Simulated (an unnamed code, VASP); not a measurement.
Two plane-wave programs on ZnPt3

```
Zn Pt
1.0
     3.90880    0.00000    0.00000
     0.00000    3.90880    0.00000
     0.00000    0.00000    3.70554
Zn Pt
1 3
Direct
  0.00000 0.00000 0.00000
  0.00000 0.50000 0.50000
  0.50000 0.00000 0.50000
  0.50000 0.50000 0.00000
```

Alike in both runs: task single point; functional PBEsol; k mesh 12 × 12 × 12; occupations gaussian, width 0.15 eV; no spin polarisation.

|  | VASP | unnamed code |
| --- | --- | --- |
| version | VASP 6.6.1 | unnamed code |
| potentials or method | VASP PAW PBE potentials, release 64 (Zn, Pt), cutoff 520 eV | scalar-relativistic, plane waves, PAW |
| valence electrons in the cell | 42 | 66 |

```csv
,VASP,unnamed code,unnamed code less VASP
gap on the k mesh at the Fermi level (eV),none,none,-
pressure (GPa),7.6,7.5,-0.09
"traceless stress, the component that is largest in VASP (GPa)",3.45,3.46,+0.004
```

VASP's potentials were made for PBE, not for PBEsol. A gap of «none» marks a metal or a gap that the smearing closes. VASP's potentials hold 42 valence electrons a cell and the unnamed code's 66, so a difference there can come from the potentials and not from the codes.

Neither program's run includes spin-orbit coupling.

How long it took:

- unnamed code: 11 s of wall time on 2 threads of an Arm Neoverse V2, started by `dft run input.yaml --threads 2 --pin off --max-ram 4096MiB --backend cpu --events-out ev --progress --plain --runs-dir out`.

Each time is that of a single run on a host shared with other jobs, which can slow it. A run may also have computed things that aren't shown. The unnamed code was a development build. These times show the scale of the cost.
